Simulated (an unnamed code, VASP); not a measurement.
## BaTi2Bi2O: VASP beside the unnamed code

Aim: how closely do two programs agree when they are given the same cell, functional and k mesh? The cell is taken from a series of runs on this material, whose earlier steps may have relaxed, scaled, displaced or heated it; both programs get it as it stands.

Method: plane waves, with VASP 6.6.1 beside it; PBEsol, in the unnamed code.

## Step 1: The structure

The structure is tetragonal, space group P4/mmm (No. 123). The conventional cell has a = 4.050 Å, b = 4.050 Å, c = 8.494 Å, α = 90.00°, β = 90.00°, γ = 90.00°. Ba has 8 Bi at 3.57 Å nearest. Nearest to Ti lie 2 O at 2.02 Å. Nearest to Bi lie 4 Ti at 2.93 Å. Nearest to O lie 4 Ti at 2.02 Å. Farther neighbours and most contacts between anions are not listed.

## Step 2: unnamed code: relaxation of cell and atoms, PBEsol

The unnamed code runs on its PAW soft_1 files.

The relaxed volume is the usual yardstick between codes: in a stiff, nearly cubic crystal its relative difference is about their pressure difference at one cell divided by the bulk modulus.

File input.yaml:

```yaml
crystal:
  lattice:
    - [4.0497441361, 0.0, 0.0]
    - [0.0, 4.0497441361, 0.0]
    - [0.0, 0.0, 8.493993051]
  atoms:
    - { symbol: Ba, position: [0.5, 0.5, 0.5] }
    - { symbol: Ti, position: [0.0, 0.5, 0.0] }
    - { symbol: Ti, position: [0.5, 0.0, 0.0] }
    - { symbol: Bi, position: [0.0, 0.0, 0.2492798339] }
    - { symbol: Bi, position: [0.0, 0.0, 0.7507201661] }
    - { symbol: O, position: [0.5, 0.5, 0.0] }
kpoints:
  mp_grid: { grid: [8, 8, 3] }
hamiltonian:
  xc: pbesol
  pseudopotentials: { kind: paw, paw: { folder: soft_1 }, xc_functional: pbe }
scf:
  occupations: { method: methfessel_paxton, width: 0.2 }
output:
  forces: true
  stress: true
  eigenvalues: true
relax:
  adjacent_minimum: "off"
  f_tol: 0.001
  max_steps: 60
  cell: { stress_tol: 0.01 }
```

Launch:

```sh
dft run input.yaml --threads 8 --pin off --max-ram 20480MiB --backend cpu --events-out ev --progress --plain --runs-dir out
```

Numbers of over 12 decimals in the logs are rounded to 6 here.

The program printed:

```text
Engine: dft, aarch64-unknown-linux-gnu
Pseudopotentials: kind: paw
Pseudopotential: Ba, paw, valence charge 10, recommended cutoff 420 eV (normal), soft_1/Ba.paw
Pseudopotential: Ti, paw, valence charge 12, recommended cutoff 420 eV (normal), soft_1/Ti.paw
Pseudopotential: Bi, paw, valence charge 15, recommended cutoff 420 eV (normal), soft_1/Bi.paw
Pseudopotential: O, paw, valence charge 6, recommended cutoff 420 eV (normal), soft_1/O.paw
Functional definition: PBEsol
  exchange = pbesol_x
  correlation = pbesol_c
Crystal: 6 atoms, lattice volume = 139.305 Å³
Basis set: ecut = 420 eV, 2749 PW (Γ), exchange–correlation on 60×60×120 points (8 copies of the dense FFT grid, shifted against one another)
Bands: 42, of which v1, the nominal top of the filled ones, is band 35 counted from 1 (34 counted from 0)
Symmetry: 16 space group operations
Space group: P4/mmm (ITA 123), of the structure as read, at distance tolerance 5.2e-5 Å
k-points: 30 of 192
Non-local potential: Ba, projectors of the file, l = 0: 3, l = 1: 2, l = 2: 2, l = 3: 2
Non-local potential: Ti, projectors of the file, l = 0: 3, l = 1: 2, l = 2: 3, l = 3: 1
Non-local potential: Bi, projectors of the file, l = 0: 2, l = 1: 2, l = 2: 2, l = 3: 1
Non-local potential: O, projectors of the file, l = 0: 2, l = 1: 2, l = 2: 1
PAW form: soft (Blöchl's): semilocal exchange-correlation on the pseudo side does not see the compensation charge
PAW frozen core: Ba, regenerated for the run's functional, and the local potential with it (the file was generated under x = pbe(κ = 0.804, μ = 0.219515), c = pbe(β = 0.066725))
PAW frozen core: Ti, regenerated for the run's functional, and the local potential with it (the file was generated under x = pbe(κ = 0.804, μ = 0.219515), c = pbe(β = 0.066725))
PAW frozen core: Bi, regenerated for the run's functional, and the local potential with it (the file was generated under x = pbe(κ = 0.804, μ = 0.219515), c = pbe(β = 0.066725))
PAW frozen core: O, regenerated for the run's functional, and the local potential with it (the file was generated under x = pbe(κ = 0.804, μ = 0.219515), c = pbe(β = 0.066725))
PAW one-centre angular grid: Ba, 194 points (default); XC on 64 Gauss nodes
PAW one-centre angular grid: Ti, 590 points (default); XC on 64 Gauss nodes
PAW one-centre angular grid: Bi, 590 points (default); XC on 64 Gauss nodes
PAW one-centre angular grid: O, 110 points (default); XC on 64 Gauss nodes
Initial density: superposition of atomic densities (chi_scale 0.1, normalization cell, long waves kept (reshape's long-wave potential 0.29 eV rms))
Initial wavefunctions: pseudopotential atomic-orbital guess
Functional: x = pbesol(κ = 0.804, μ = 0.123457), c = pbesol(β = 0.046)
SCF iter   1: F=—  HF=-35875.077808 eV  |F-HF|=—  |Δ(HF+E_count)|=         —  Δρ=1.23e-1  dr2=1.22e2  ethr=3.10e-3  ⟨swp⟩=11.1  Hψ=6179  notcnv=0
preconditioner: auto → Kerker (q_TF=auto, 2.433 Å⁻¹)  [metal: Δε(μ)=0.031 eV  Ē_g=14.035 eV  σ=0.200 eV  W_gap=0.13  n_scr=38 (ndim 8)  ℏωp=22.7 eV  f_vac=0.000  D(μ)=2.96/eV (n_scr^D=16)]
SCF iter   2: F=—  HF=-35867.519913 eV  |F-HF|=—  |Δ(HF+E_count)|=    7.56e0  S|Δr|=    0.00e0  Δρ=4.03e-2  dr2=1.90e1  ethr=3.10e-3  ⟨swp⟩=5.2  Hψ=3222  notcnv=0  defer=27
SCF iter   3: F=—  HF=-35865.952367 eV  |F-HF|=—  |Δ(HF+E_count)|=    1.57e0  S|Δr|=    0.00e0  Δρ=1.93e-2  dr2=1.24e0  ethr=3.10e-3  ⟨swp⟩=5.0  Hψ=2438  notcnv=0  defer=25
SCF iter   4: F=—  HF=-35865.641552 eV  |F-HF|=—  |Δ(HF+E_count)|=   3.11e-1  S|Δr|=    0.00e0  Δρ=9.18e-3  dr2=2.06e-1  ethr=1.76e-3  ⟨swp⟩=4.3  Hψ=2399  notcnv=0  defer=15
SCF iter   5: F=—  HF=-35865.618249 eV  |F-HF|=—  |Δ(HF+E_count)|=   2.33e-2  S|Δr|=    0.00e0  Δρ=2.76e-3  dr2=2.13e-2  ethr=2.94e-4  ⟨swp⟩=2.2  Hψ=1996  notcnv=0  defer=14
SCF iter   6: F=—  HF=-35865.616377 eV  |F-HF|=—  |Δ(HF+E_count)|=   1.87e-3  S|Δr|=    0.00e0  Δρ=9.14e-4  dr2=2.31e-3  ethr=3.04e-5  ⟨swp⟩=2.0  Hψ=1514  notcnv=0  defer=14
SCF iter   7: F=—  HF=-35865.616190 eV  |F-HF|=—  |Δ(HF+E_count)|=   1.87e-4  S|Δr|=    0.00e0  Δρ=2.48e-4  dr2=2.59e-4  ethr=3.29e-6  ⟨swp⟩=2.0  Hψ=1741  notcnv=0  defer=14
SCF iter   8: F=—  HF=-35865.616189 eV  |F-HF|=—  |Δ(HF+E_count)|=   1.33e-6  S|Δr|=    0.00e0  Δρ=1.03e-4  dr2=3.13e-5  ethr=3.70e-7  ⟨swp⟩=2.0  Hψ=1460  notcnv=0  defer=14
SCF iter   9: F=—  HF=-35865.616215 eV  |F-HF|=—  |Δ(HF+E_count)|=   2.65e-5  S|Δr|=    0.00e0  Δρ=4.36e-5  dr2=5.24e-6  ethr=4.47e-8  ⟨swp⟩=2.0  Hψ=1723  notcnv=0  defer=14
SCF iter  10: F=—  HF=-35865.616215 eV  |F-HF|=—  |Δ(HF+E_count)|=   1.65e-7  S|Δr|=    0.00e0  Δρ=1.12e-5  dr2=5.81e-7  ethr=7.49e-9  ⟨swp⟩=2.3  Hψ=1777  notcnv=0  defer=14
SCF iter  11: F=-35865.616215 eV  HF=-35865.616215 eV  |F-HF|=1.03e-8  |Δ(HF+E_count)|=   7.60e-9  S|Δr|=    0.00e0  Δρ=3.22e-6  dr2=1.89e-8  ethr=1.43e-10  ⟨swp⟩=11.3  Hψ=6211  notcnv=0
[...]
SCF iter   4: F=—  HF=-35865.616494 eV  |F-HF|=—  |Δ(HF+E_count)|=   5.67e-6  S|Δr|=    0.00e0  Δρ=8.89e-6  dr2=1.90e-7  ethr=3.82e-9  ⟨swp⟩=2.0  Hψ=1560  notcnv=0
SCF iter   5: F=-35865.616494 eV  HF=-35865.616494 eV  |F-HF|=7.50e-9  |Δ(HF+E_count)|=   3.03e-8  S|Δr|=    0.00e0  Δρ=3.17e-6  dr2=1.77e-8  ethr=6.10e-11  ⟨swp⟩=5.0  Hψ=4292  notcnv=0
SCF 3 converged in 5 iterations: F = -35865.616494 eV  dr2 = 1.77e-8
relax step   3: F+E_penalty+E_count = -35865.61649437 eV  Δ(F+E_penalty+E_count) = -5.348e-5 eV  max|allowed force component| = 2.351e-3 eV/Å  Δτ_max = 0.0026 Å  P = +0.001 GPa  Ω = 139.166 Å³  energy of the carried Pulay correction = +6.372e-5 eV  (5 SCF iters, dr2 threshold 4.27e-8 eV, accepted)
[...]
relax step   4: F+E_penalty+E_count = -35865.61649733 eV  Δ(F+E_penalty+E_count) = -2.967e-6 eV  max|allowed force component| = 2.595e-5 eV/Å  Δτ_max = 0.0001 Å  P = -0.001 GPa  Ω = 139.165 Å³  energy of the carried Pulay correction = +6.442e-5 eV  (5 SCF iters, dr2 threshold 6.07e-10 eV, accepted)
[...]
relax step   5: F+E_penalty+E_count = -35865.61645545 eV  Δ(F+E_penalty+E_count) = +4.188e-5 eV  max|allowed force component| = 2.817e-5 eV/Å  Δτ_max = 0.0000 Å  P = -0.001 GPa  Ω = 139.165 Å³  stress off target by 3.12e-3 GPa  SCF on the basis re-selected at this cell (its energy is not comparable with the rows above)  (7 SCF iters)
basis re-selected at this cell: Δ(F+E_penalty+E_count) = +4.188e-5 eV, ΔP = -0.000 GPa vs the last step (what re-selecting the basis moved, of the pressure what is left beyond the Pulay correction that the steps carried, after the strain that the cell walked since its last selection, with what the two solves' SCF thresholds leave and, on support functions, any second-order correction that the steps lacked; it is no m [...]
SCF converged after 7 iterations
Stability not checked: this state was not tested for a lower state beside it, because cold or Methfessel-Paxton smearing, or corrected tetrahedra, fill the levels in a way that the test cannot read (fill_not_monotonic; see scf.lower_state_search)
Free energy (F): -35865.616455 eV
Harris-Foulkes:  -35865.616455 eV  (|F-HF|=7.28e-12)
Internal energy: -35865.614950 eV  (E = F + TS)
E sigma→0 (E₀):  -35865.616079 eV
Entropy (-TS):   -0.001505 eV (-0.251 meV/atom)
Fermi energy:    11.975962 eV
--- Per-component energies (eV) ---
  E_band       = -527.403460
  E_kinetic    = 1406.598271
  E_local      = -6673.099127  (includes V_loc(G=0)·N_el)
  E_nonlocal   = 1091.796617
  E_hartree    = 2725.205561
  E_xc         = -798.776220
  E_vxc        = -771.826494  (∫ρ·V_xc dr)
  E_paw        = -28325.564263  (= ΣΔE_a)
  E_vpaw       = -1031.284874  (= ΣTr[D̂ρ^β])
  E_aug_tail   = 0.001025  (compensation charges beyond the density's cutoff)
  E_ewald      = -5292.421898
  E_core_change = 0.645083  (= ΣΔE_core)
  E_smearing   = -0.001505  (= −TS)
  E_closure    = 0.000000  (closes the sum)
  Σ components = -35865.616455   (vs F -35865.616455, Δ=0.00e0)
--- Forces (eV/Å), atoms counted from 1 ---
  atom   1  Ba    -0.00000000    -0.00000000     0.00000000
  atom   2  Ti     0.00000000    -0.00000000    -0.00000000
  atom   3  Ti    -0.00000000     0.00000000     0.00000000
  atom   4  Bi    -0.00000000     0.00000000     0.00002817
  atom   5  Bi     0.00000000     0.00000000    -0.00002817
  atom   6  O      0.00000000     0.00000000     0.00000000
  max |Σ_I F_I| component: 3.39e-21 eV/Å
--- Stress (GPa, compression-positive) ---
       -0.000068       0.000000      -0.000000
        0.000000      -0.000068      -0.000000
       -0.000000      -0.000000      -0.003121
  P = ⅓ Tr σ = -0.0011 GPa (-0.011 kbar)
--- Band table (eV; the first three rows and the last of 30) ---
  k-point 0: bands = [... 31 lower, 10.4084, 10.6542, 11.6578, 11.9023, 12.2931, 12.2931, 12.8352, 13.1626, ... 3 higher]
  k-point 1: bands = [... 31 lower, 10.1727, 10.4084, 11.5864, 11.9077, 11.9077, 11.9994, 12.6558, 13.1919, ... 3 higher]
  k-point 2: bands = [... 31 lower, 10.5263, 10.6147, 11.0213, 11.4244, 12.3024, 12.5376, 12.9878, 13.0765, ... 3 higher]
  k-point 29: bands = [... 31 lower, 9.4714, 9.4714, 10.1495, 11.7788, 11.7788, 13.4780, 13.5142, 13.5142, ... 3 higher]
--- Relaxed structure (4 steps of the walk, 4 accepted, 1 SCFs on fresh bases) ---
  F+E_penalty+E_count = -35865.61645545 eV   max|allowed force component| = 2.817e-5 eV/Å   (the final SCF, on the basis selected at the relaxed cell)
  cell:  # Å, volume = 139.1645 Å³
    - [4.052375, 0, 0.0]
    - [0, 4.052375, 0.0]
    - [0.0, 0.0, 8.474407]
  atoms:
    - { symbol: Ba, position: [0.500000, 0.500000, 0.5] }
    - { symbol: Ti, position: [0, 0.500000, 0] }
    - { symbol: Ti, position: [0.500000, 0, 0] }
    - { symbol: Bi, position: [0, 0, 0.249808] }
    - { symbol: Bi, position: [0, 0, 0.750192] }
    - { symbol: O, position: [0.500000, 0.500000, 0] }
```

Run time: 10 s. Hardware: 8 threads of Arm Neoverse V1, shared host; peak memory 0.74 GiB.

(Continued in part 2 of 2.)

[Lines on the potential files, build, host, timing and source positions are cut from VASP's logs without a mark.]

[Logs are printed without paths, hosts, clocks, repeated set-up lines and the standing remarks that a program may print on its own settings, such as how far it seeks lower states.]

[Hosts, paths, dates, database ids (printed as entryN), source tags and the programs' standing remarks are cut or masked in the printed files.]

[VASP runs that did not converge can be left out without a line of their own.]
